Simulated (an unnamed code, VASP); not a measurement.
## Si (amorphous Si): VASP beside the unnamed code

Aim: how closely do two programs agree when they are given the same cell, functional and k mesh? Of the first pair: The structure shown is the start of the unnamed-code relaxation below; VASP solves that cell, so the two are compared at the walk's first step.

Program: the unnamed code. Level of theory: plane waves, with VASP 6.6.1 beside it; LDA. Results are calculated unless marked as measured.

### Step 1. The structure

The cell holds 132 atoms: 132 Si. Its edges and angles: a = 13.340 Å, b = 13.635 Å, c = 13.452 Å, α = 88.2°, β = 90.2°, γ = 89.0°. As first built, before any earlier steps moved the atoms or strained the cell (in the runner's words): 132 atoms (132 Si) placed at random at 2.26 g/cm^3, melted at 2500 K for 20 ps at fixed volume with the modified Tersoff potential (Kumagai, Izumi, Hara and Sakai, Comput. Mater. Sci. 39, 457 (2007)). Quenched from 2500 K to 300 K at 20 K/ps and fixed volume, held 5 ps. The density is a measured one.

### Step 2. The unnamed code: relaxation, LDA

The unnamed code runs on its default PAW (the set named soft_2) files.

The two programs are compared at the cell with which this relaxation starts, whose forces are those of its first step.

input.yaml

```yaml
crystal:
  lattice:
    - [13.33964, 0.11713, -0.01916]
    - [0.11713, 13.63266, 0.2117]
    - [-0.01916, 0.2117, 13.45021]
  atoms:
    - { symbol: Si, position: [0.09968, 0.18928, 0.36417] }
    - { symbol: Si, position: [0.10461, 0.99989, 0.78969] }
    - { symbol: Si, position: [0.17761, 0.14204, 0.14718] }
    - { symbol: Si, position: [0.22639, 0.30118, 0.13881] }
    - { symbol: Si, position: [0.64411, 0.76276, 0.15471] }
    - { symbol: Si, position: [0.6985, 0.07368, 0.08294] }
    - { symbol: Si, position: [0.79695, 0.82478, 0.18072] }
    - { symbol: Si, position: [0.72873, 0.79656, 0.76607] }
    - { symbol: Si, position: [0.913, 0.72336, 0.90423] }
    - { symbol: Si, position: [0.83424, 0.15425, 0.68358] }
    - { symbol: Si, position: [0.70609, 0.10786, 0.90805] }
    - { symbol: Si, position: [0.24298, 0.14079, 0.59511] }
    - { symbol: Si, position: [0.34869, 0.61869, 0.58444] }
    - { symbol: Si, position: [0.99135, 0.47367, 0.83169] }
    - { symbol: Si, position: [0.59765, 0.50279, 0.12766] }
    - { symbol: Si, position: [0.98147, 0.99317, 0.51209] }
    - { symbol: Si, position: [0.25665, 0.1521, 0.91031] }
    - { symbol: Si, position: [0.4427, 0.18859, 0.41582] }
    - { symbol: Si, position: [0.37332, 0.90199, 0.60573] }
    - { symbol: Si, position: [0.0363, 0.87975, 0.18164] }
    - { symbol: Si, position: [0.25984, 0.30682, 0.55744] }
    - { symbol: Si, position: [0.9216, 0.71974, 0.56145] }
    - { symbol: Si, position: [0.07353, 0.74239, 0.83119] }
    - { symbol: Si, position: [0.9638, 0.11633, 0.05242] }
    - { symbol: Si, position: [0.16968, 0.80046, 0.95898] }
    - { symbol: Si, position: [0.8429, 0.98598, 0.10925] }
    - { symbol: Si, position: [0.98219, 0.25378, 0.47783] }
    - { symbol: Si, position: [0.23315, 0.66279, 0.03313] }
    - { symbol: Si, position: [0.44821, 0.94025, 0.4589] }
    - { symbol: Si, position: [0.96066, 0.86513, 0.6206] }
[... 96 atom lines left out ...]
    - { symbol: Si, position: [0.22518, 0.53184, 0.67515] }
    - { symbol: Si, position: [0.53804, 0.86759, 0.2329] }
    - { symbol: Si, position: [0.09674, 0.39094, 0.06848] }
    - { symbol: Si, position: [0.63491, 0.01264, 0.79113] }
    - { symbol: Si, position: [0.86436, 0.12911, 0.85131] }
    - { symbol: Si, position: [0.27778, 0.37339, 0.71545] }
kpoints:
  mp_grid: { grid: [1, 1, 1] }
hamiltonian:
  xc: lda
scf:
  occupations: { method: gaussian, width: 0.05 }
output:
  forces: true
  eigenvalues: true
  stress: true
relax:
  f_tol: 0.05
  max_steps: 70
```

Command:

```sh
dft run input.yaml --threads 4 --pin off --max-ram 8192MiB --backend cpu --events-out ev --progress --plain --runs-dir out
```

Numbers of over 12 decimals in the logs are rounded to 6 here.

What it wrote:

```text
Warning: output.stress: scf.convergence.dr2_threshold = 1e-7 eV (the SCF's general default) is looser than the 1.08e-8 eV advised for a printed stress (1e-10 eV for each atom of the cell: 132, of which 108 are counted). What an SCF threshold leaves in a stress goes as its square root, and in the free energy as the threshold itself, and one threshold admits the most on a small cell: [figures from the program's tests c [...]
Engine: dft, aarch64-unknown-linux-gnu
Pseudopotentials: kind: paw
Pseudopotential: Si, paw, valence charge 4, recommended cutoff 420 eV (normal), Si.paw
Functional definition: SPW92
  exchange = slater_x
  correlation = pw_c
Crystal: 132 atoms, lattice volume = 2445.197 Å³
Basis set: ecut = 420 eV, 47839 PW (Γ)
Bands: 396, of which v1, the nominal top of the filled ones, is band 264 counted from 1 (263 counted from 0)
Symmetry: 1 space group operations
Space group: P1 (ITA 1), of the structure as read, at distance tolerance 1.3e-4 Å
k-points: 1
Non-local potential: Si, projectors of the file, l = 0: 2, l = 1: 2, l = 2: 2
PAW form: soft (Blöchl's): semilocal exchange-correlation on the pseudo side does not see the compensation charge
PAW frozen core: Si, regenerated for the run's functional, and the local potential with it (the file was generated under x = pbe(κ = 0.804, μ = 0.219515), c = pbe(β = 0.066725))
PAW one-centre angular grid: Si, 110 points (default); XC on 64 Gauss nodes
Initial density: superposition of atomic densities (neutral atoms: chi_scale 0, normalization atom), corrected by the library's trained network
Initial wavefunctions: pseudopotential atomic-orbital guess
Functional: x = slater, c = lda
SCF iter   1: F=—  HF=-80312.850002 eV  |F-HF|=—  |Δ(HF+E_count)|=         —  Δρ=4.90e-3  dr2=1.22e0  ethr=1.77e-3  ⟨swp⟩=6.0  Hψ=1892  notcnv=0  defer=71
preconditioner: auto → Resta (q_TF=auto, 2.113 Å⁻¹)  ε∞=5.8  [insulator: Δε(μ)=0.288 eV  Ē_g=7.911 eV  σ=0.050 eV  W_gap=1.00  n_scr=396 (ndim 8)  ℏωp=17.3 eV  f_vac=0.000  D(μ)=0.01/eV (n_scr^D=0)  ε∞_Penn≈5.8]
SCF iter   2: F=—  HF=-80312.643211 eV  |F-HF|=—  |Δ(HF+E_count)|=   2.07e-1  Δρ=2.58e-3  dr2=1.85e-1  ethr=2.31e-4  ⟨swp⟩=1.0  Hψ=456  notcnv=0  defer=74
SCF iter   3: F=—  HF=-80312.602972 eV  |F-HF|=—  |Δ(HF+E_count)|=   4.02e-2  Δρ=1.04e-3  dr2=4.73e-2  ethr=3.50e-5  ⟨swp⟩=3.0  Hψ=585  notcnv=0  defer=74
SCF iter   4: F=—  HF=-80312.595385 eV  |F-HF|=—  |Δ(HF+E_count)|=   7.59e-3  Δρ=2.60e-4  dr2=9.35e-3  ethr=8.97e-6  ⟨swp⟩=2.0  Hψ=406  notcnv=0  defer=123
SCF iter   5: F=—  HF=-80312.594526 eV  |F-HF|=—  |Δ(HF+E_count)|=   8.59e-4  Δρ=9.08e-5  dr2=1.01e-3  ethr=1.77e-6  ⟨swp⟩=2.0  Hψ=376  notcnv=0  defer=123
SCF iter   6: F=—  HF=-80312.594452 eV  |F-HF|=—  |Δ(HF+E_count)|=   7.41e-5  Δρ=3.55e-5  dr2=1.22e-4  ethr=1.91e-7  ⟨swp⟩=2.0  Hψ=401  notcnv=0  defer=123
SCF iter   7: F=-80312.594432 eV  HF=-80312.594448 eV  |F-HF|=1.59e-5  |Δ(HF+E_count)|=   4.21e-6  Δρ=1.45e-5  dr2=2.33e-5  ethr=1.18e-8  ⟨swp⟩=12.0  Hψ=2719  notcnv=0
SCF 1 converged in 7 iterations: F = -80312.594432 eV  dr2 = 2.33e-5
  greatest PAW one-centre occupation: 0.686 electrons in one spin orbital (limit 2), on the Si atom at site 23 (counted from 0), in its partial waves of l = 0
relax step   1: F+E_penalty+E_count = -80312.59443182 eV  Δ(F+E_penalty+E_count) = +0.000e0 eV  max|allowed force component| = 4.458e-1 eV/Å  Δτ_max = 0.0000 Å  (7 SCF iters, dr2 threshold 6.25e-5 eV, accepted)
Initial density: handed on by an earlier stage of this run
Initial wavefunctions: those handed on with the density
iter 1 solved again at ethr=3.55e-5 eV; its pass at ethr=3.10e-3 eV (dr2=1.87e-1 eV) is discarded
SCF iter   1: F=—  HF=-80313.036680 eV  |F-HF|=—  |Δ(HF+E_count)|=         —  Δρ=2.43e-3  dr2=1.89e-1  ethr=3.55e-5  ⟨swp⟩=1.0  Hψ=1098  notcnv=0  defer=119
preconditioner: auto → Resta (q_TF=auto, 2.113 Å⁻¹)  ε∞=5.8  [insulator: Δε(μ)=0.235 eV  Ē_g=7.886 eV  σ=0.050 eV  W_gap=1.00  n_scr=396 (ndim 8)  ℏωp=17.3 eV  f_vac=0.000  D(μ)=0.20/eV (n_scr^D=0)  ε∞_Penn≈5.8]
[...]
- { symbol: Si, position: [0.979810, 0.251278, 0.476724] }
    - { symbol: Si, position: [0.232441, 0.670291, 0.037342] }
    - { symbol: Si, position: [0.447472, 0.938641, 0.458121] }
    - { symbol: Si, position: [0.959212, 0.864423, 0.618767] }
    - { symbol: Si, position: [0.978334, 0.135129, 0.600682] }
    - { symbol: Si, position: [0.911516, 0.255056, 0.952347] }
    - { symbol: Si, position: [0.847177, 0.037990, 0.402411] }
    - { symbol: Si, position: [0.863102, 0.745728, 0.312246] }
    - { symbol: Si, position: [0.958231, 0.614443, 0.035155] }
    - { symbol: Si, position: [0.272405, 0.588277, 0.896819] }
    - { symbol: Si, position: [0.795837, 0.790905, 0.463504] }
    - { symbol: Si, position: [0.305492, 0.044286, 0.209748] }
    - { symbol: Si, position: [0.037110, 0.706743, 0.310866] }
    - { symbol: Si, position: [0.574430, 0.451449, 0.573157] }
    - { symbol: Si, position: [0.655872, 0.265086, 0.886299] }
    - { symbol: Si, position: [0.110531, 0.368470, 0.491063] }
    - { symbol: Si, position: [0.024277, 0.109314, 0.237537] }
    - { symbol: Si, position: [0.402040, 0.462742, 0.335808] }
    - { symbol: Si, position: [0.615308, 0.619743, 0.779655] }
    - { symbol: Si, position: [0.949373, 0.764623, 0.103158] }
    - { symbol: Si, position: [0.920063, 0.971874, 0.262039] }
    - { symbol: Si, position: [0.225474, 0.708044, 0.505072] }
    - { symbol: Si, position: [0.453487, 0.803164, 0.364361] }
    - { symbol: Si, position: [0.479797, 0.567751, 0.024097] }
[...]
- { symbol: Si, position: [0.374893, 0.456350, 0.953234] }
    - { symbol: Si, position: [0.745212, 0.475095, 0.042335] }
    - { symbol: Si, position: [0.227812, 0.537128, 0.675362] }
    - { symbol: Si, position: [0.554260, 0.867194, 0.241372] }
    - { symbol: Si, position: [0.098986, 0.388989, 0.067093] }
    - { symbol: Si, position: [0.624667, 0.00303984, 0.791653] }
    - { symbol: Si, position: [0.864738, 0.127950, 0.853633] }
    - { symbol: Si, position: [0.278951, 0.377795, 0.715826] }
```

It took 4.9 min on 4 threads of Arm Neoverse V1, shared host; peak memory 2.6 GiB.

### Step 3. VASP: single point, LDA, start cell, pair 1

The same cell, functional (in two slightly different forms), mesh and smearing now go to VASP, with its own data sets.

Lines of VASP's logs that name or quote its potential files are left out.

INCAR

```
SYSTEM = Si
PREC = Accurate
ENCUT = 400
EDIFF = 1E-06
NELM = 120
ISMEAR = 0
SIGMA = 0.05
LREAL = Auto
ALGO = Normal
GGA = PW92
NBANDS = 356
LORBIT = 11
LWAVE = .FALSE.
LCHARG = .FALSE.
ISIF = 2
LASPH = .TRUE.
GGA_COMPAT = .FALSE.
EFERMI = MIDGAP
```

POSCAR

```
Si
1.0
   13.3396400000      0.1171300000     -0.0191600000
    0.1171300000     13.6326600000      0.2117000000
   -0.0191600000      0.2117000000     13.4502100000
Si
132
Direct
    0.0996808573      0.1892829407      0.3641681942
    0.1046065194      0.9998906726      0.7896923100
    0.1776122338      0.1420366803      0.1471823775
    0.2263915825      0.3011809435      0.1388065805
    0.6441120243      0.7627567408      0.1547087803
    0.6985015543      0.0736778969      0.0829418782
    0.7969522232      0.8247835651      0.1807230462
    0.7287285540      0.7965625614      0.7660720647
    0.9130004806      0.7233610439      0.9042280794
    0.8342376444      0.1542524585      0.6835825424
    0.7060883408      0.1078631171      0.9080522929
    0.2429834285      0.1407909119      0.5951096768
    0.3486923409      0.6186930725      0.5844372409
    0.9913501380      0.4736723564      0.8316909424
    0.5976513647      0.5027905163      0.1276567613
    0.9814719026      0.9931686275      0.5120924657
    0.2566505554      0.1520999253      0.9103068183
    0.4427013966      0.1885925004      0.4158193163
    0.3733200867      0.9019912394      0.6057304137
    0.0363004820      0.8797472845      0.1816367936
    0.2598378170      0.3068186634      0.5574429679
    0.9216031309      0.7197417203      0.5614476349
    0.0735304423      0.7423881329      0.8311874146
    0.9638025003      0.1163318699      0.0524184380
    0.1696834479      0.8004607124      0.9589808339
    0.8429017018      0.9859809440      0.1092486906
    0.9821876686      0.2537802651      0.4778284825
    0.2331473987      0.6627889971      0.0331336591
    0.4482100508      0.9402531479      0.4589025832
    0.9606599713      0.8651281213      0.6205968994
[... 96 atom lines left out ...]
    0.2251815991      0.5318400806      0.6751510894
    0.5380386124      0.8675911253      0.2328989494
    0.0967433261      0.3909413797      0.0684815562
    0.6349104829      0.0126424585      0.7911317724
    0.8643627791      0.1291115885      0.8513122299
    0.2777790744      0.3733902711      0.7154516938
```

KPOINTS

```
Automatic mesh
0
Gamma
1 1 1
0 0 0
```

The projector-augmented-wave data sets are Si (LDA family, release 64).

Command:

```sh
export OMP_NUM_THREADS=3
mpirun -np 1 vasp_gam
```

What it wrote:

```text
[banner, memory and clock lines left out]
running    1 mpi-ranks, on    1 nodes
[...]
Offloading initialized ...    1 GPUs detected
[...]
|                                                                             |
|               ----> ADVICE to this user running VASP <----                  |
|                                                                             |
|     You enforced a specific xc type in the INCAR file but a different       |
|     [... a line on the potential file left out ...]
|     I HOPE YOU KNOW WHAT YOU ARE DOING!                                     |
|                                                                             |

 LDA part: xc-table for (Slater(with rela. corr.)+PW92), standard interpolation
 POSCAR, INCAR and KPOINTS ok, starting setup
[...]
entering main loop
       N       E                     dE             d eps       ncg     rms          rms(c)
DAV:   1     0.229707422434E+04    0.22971E+04   -0.19958E+05   712   0.107E+03
DAV:   2    -0.472143375043E+03   -0.27692E+04   -0.25785E+04   904   0.205E+02
DAV:   3    -0.770588560011E+03   -0.29845E+03   -0.29138E+03   904   0.603E+01
DAV:   4    -0.779645356417E+03   -0.90568E+01   -0.89780E+01   872   0.127E+01
[...]
DAV:  14    -0.757296698192E+03   -0.51452E-06   -0.19410E-05   864   0.684E-03    0.286E-02
DAV:  15    -0.757296696569E+03    0.16222E-05   -0.10848E-05   848   0.410E-03    0.107E-02
DAV:  16    -0.757296696651E+03   -0.81649E-07   -0.17180E-06   488   0.180E-03
   1 F= -.75729670E+03 E0= -.75729659E+03  d E =-.204126E-03
```

Parts of OUTCAR (step 3):

```text
  FREE ENERGIE OF THE ION-ELECTRON SYSTEM (eV)
  ---------------------------------------------------
  free  energy   TOTEN  =      -757.2966966510 eV

  energy  without entropy=     -757.2964925249  energy(sigma->0) =     -757.29659459
```

The run ends at a pressure of 6.48 GPa, with forces up to 0.47 eV/Å.

### Step 4. Side by side

Known differences besides the potentials themselves: the two LDA forms differ slightly; the cutoff is 420 eV in the unnamed code and 400 eV in VASP (PREC = Accurate, projectors in real space); VASP's log shows a relativistic correction to its local exchange, the unnamed code's none. Total energies have different zeros and are not compared.

Forces on 10 of the 132 atoms, those with the largest forces and the largest differences (eV/Å; atoms numbered as in POSCAR):

```
 atom         unnamed x, y, z            VASP x, y, z
 Si11   -0.109, -0.222, 0.227   -0.110, -0.226, 0.232
 Si24   -0.114, -0.067, 0.049   -0.110, -0.062, 0.046
 Si27    0.072, 0.080, -0.097    0.077, 0.084, -0.096
 Si47   -0.115, -0.211, 0.314   -0.117, -0.213, 0.314
 Si89   -0.156, 0.021, -0.446   -0.157, 0.018, -0.447
Si110   -0.291, 0.043, -0.278   -0.294, 0.042, -0.282
Si111    0.223, 0.046, -0.300    0.223, 0.045, -0.301
Si112    0.108, 0.263, -0.233    0.109, 0.266, -0.236
Si128     0.251, 0.270, 0.186     0.253, 0.271, 0.187
Si130  -0.314, -0.250, -0.079  -0.316, -0.251, -0.082
```

The forces differ by 1.9 meV/Å r.m.s., which is 1.4 % of the r.m.s. force of 0.137 eV/Å (both taken over all components).

### Step 5. The unnamed code: relaxation, LDA

This run makes the geometry at which the two programs are then compared.

The structure compared here is the end of the unnamed-code relaxation.

This is the run of step 2 again, met here at its other cell.

### Step 6. VASP: single point, LDA, relaxed atoms in a fixed cell, pair 2

The same cell, functional (in two slightly different forms), mesh and smearing now go to VASP, with its own data sets.

Changes to INCAR since step 3:

```diff
@@ -2,3 +2,3 @@
 PREC = Accurate
-ENCUT = 400
+ENCUT = 500
 EDIFF = 1E-06
```

POSCAR

```
Si
1.0
   13.3396400000      0.1171300000     -0.0191600000
    0.1171300000     13.6326600000      0.2117000000
   -0.0191600000      0.2117000000     13.4502100000
Si
132
Direct
    0.0983300000      0.1899400000      0.3647600000
    0.1076500000      0.0023700000      0.7900100000
    0.1733500000      0.1397400000      0.1507200000
    0.2256600000      0.2996100000      0.1431400000
    0.6473000000      0.7564100000      0.1516600000
    0.6961600000      0.0688700000      0.0784900000
    0.8001600000      0.8241400000      0.1698600000
    0.7281000000      0.8010000000      0.7720000000
    0.9076200000      0.7244700000      0.9018600000
    0.8305600000      0.1536200000      0.6851100000
    0.7028700000      0.1016800000      0.9046600000
    0.2436200000      0.1417200000      0.5964900000
    0.3523200000      0.6191200000      0.5833600000
    0.9899900000      0.4761600000      0.8347700000
    0.5962400000      0.5007600000      0.1293500000
    0.9778600000      0.9928300000      0.5085700000
    0.2588200000      0.1583000000      0.9121600000
    0.4455100000      0.1901000000      0.4136700000
    0.3743900000      0.9035200000      0.6070800000
    0.0405900000      0.8831200000      0.1784200000
    0.2657800000      0.3072000000      0.5605100000
    0.9221700000      0.7169700000      0.5594000000
    0.0672300000      0.7431400000      0.8266100000
    0.9607600000      0.1266500000      0.0603100000
    0.1601500000      0.8029700000      0.9575500000
    0.8479000000      0.9915100000      0.1081000000
    0.9798100000      0.2512800000      0.4767200000
    0.2324400000      0.6702900000      0.0373400000
    0.4474700000      0.9386400000      0.4581200000
    0.9592100000      0.8644200000      0.6187700000
[... 96 atom lines left out ...]
    0.2278100000      0.5371300000      0.6753600000
    0.5542600000      0.8671900000      0.2413700000
    0.0989900000      0.3889900000      0.0670900000
    0.6246700000      0.0030400000      0.7916500000
    0.8647400000      0.1279500000      0.8536300000
    0.2789500000      0.3778000000      0.7158300000
```

KPOINTS is that of step 3.

What it wrote:

```text
[banner, memory and clock lines left out]
running    1 mpi-ranks, on    1 nodes
[...]
Offloading initialized ...    1 GPUs detected
[...]
[... a notice as in an earlier step ...]

 LDA part: xc-table for (Slater(with rela. corr.)+PW92), standard interpolation
 POSCAR, INCAR and KPOINTS ok, starting setup
[...]
entering main loop
       N       E                     dE             d eps       ncg     rms          rms(c)
DAV:   1     0.256195460309E+04    0.25620E+04   -0.22805E+05   712   0.128E+03
DAV:   2    -0.426965891201E+03   -0.29889E+04   -0.27906E+04   888   0.220E+02
DAV:   3    -0.766806936137E+03   -0.33984E+03   -0.33015E+03   880   0.647E+01
DAV:   4    -0.778527346076E+03   -0.11720E+02   -0.11580E+02   880   0.140E+01
[...]
DAV:  14    -0.757972610413E+03    0.84050E-05   -0.54371E-05   824   0.120E-02    0.272E-02
DAV:  15    -0.757972610409E+03    0.36041E-08   -0.16683E-05   880   0.483E-03    0.112E-02
DAV:  16    -0.757972610293E+03    0.11626E-06   -0.25184E-06   576   0.247E-03
   1 F= -.75797261E+03 E0= -.75797217E+03  d E =-.878437E-03
```

From OUTCAR (step 6):

```text
  FREE ENERGIE OF THE ION-ELECTRON SYSTEM (eV)
  ---------------------------------------------------
  free  energy   TOTEN  =      -757.9726102930 eV

  energy  without entropy=     -757.9717318556  energy(sigma->0) =     -757.97217107
```

The run ends at a pressure of 4.89 GPa, with forces up to 0.031 eV/Å.

### Step 7. Comparison

What differs besides the data sets and the points named for the pairs above, as far as they apply: the cutoff is 420 eV in the unnamed code and 500 eV in VASP (PREC = Accurate, projectors in real space). Total energies have different zeros and are not compared.

Both answers:

```
              quantity  unnamed  VASP  difference
        pressure (GPa)    4.89   4.89        0.00
gap on the k mesh (eV)   0.204  0.204       0.000
```

The largest component of a force difference here is 11 meV/Å. A gap on the mesh is an upper bound, since the band edges may lie between its points.

### Step 8. What came out

* r.m.s. force difference (single point, LDA, start cell, pair 1): 1.9 meV/Å
* difference in gap on the k mesh (single point, LDA, relaxed atoms in a fixed cell, pair 2): 2.3e-4 eV

The r.m.s. force difference is 1.9 meV/Å (single point, LDA, start cell, pair 1), within the 12 meV/Å picked in this series as the mark of a large difference. Such differences can come from data sets, numerical settings and the points named under the comparisons, not from the functional's error against experiment.

[Lines on the potential files, build, host, timing and source positions are cut from VASP's logs without a mark.]

[Logs are printed without paths, hosts, clocks, repeated set-up lines and the standing remarks that a program may print on its own settings, such as how far it seeks lower states.]

[Hosts, paths, dates, database ids (printed as entryN), source tags and the programs' standing remarks are cut or masked in the printed files.]

[VASP runs that did not converge can be left out without a line of their own.]
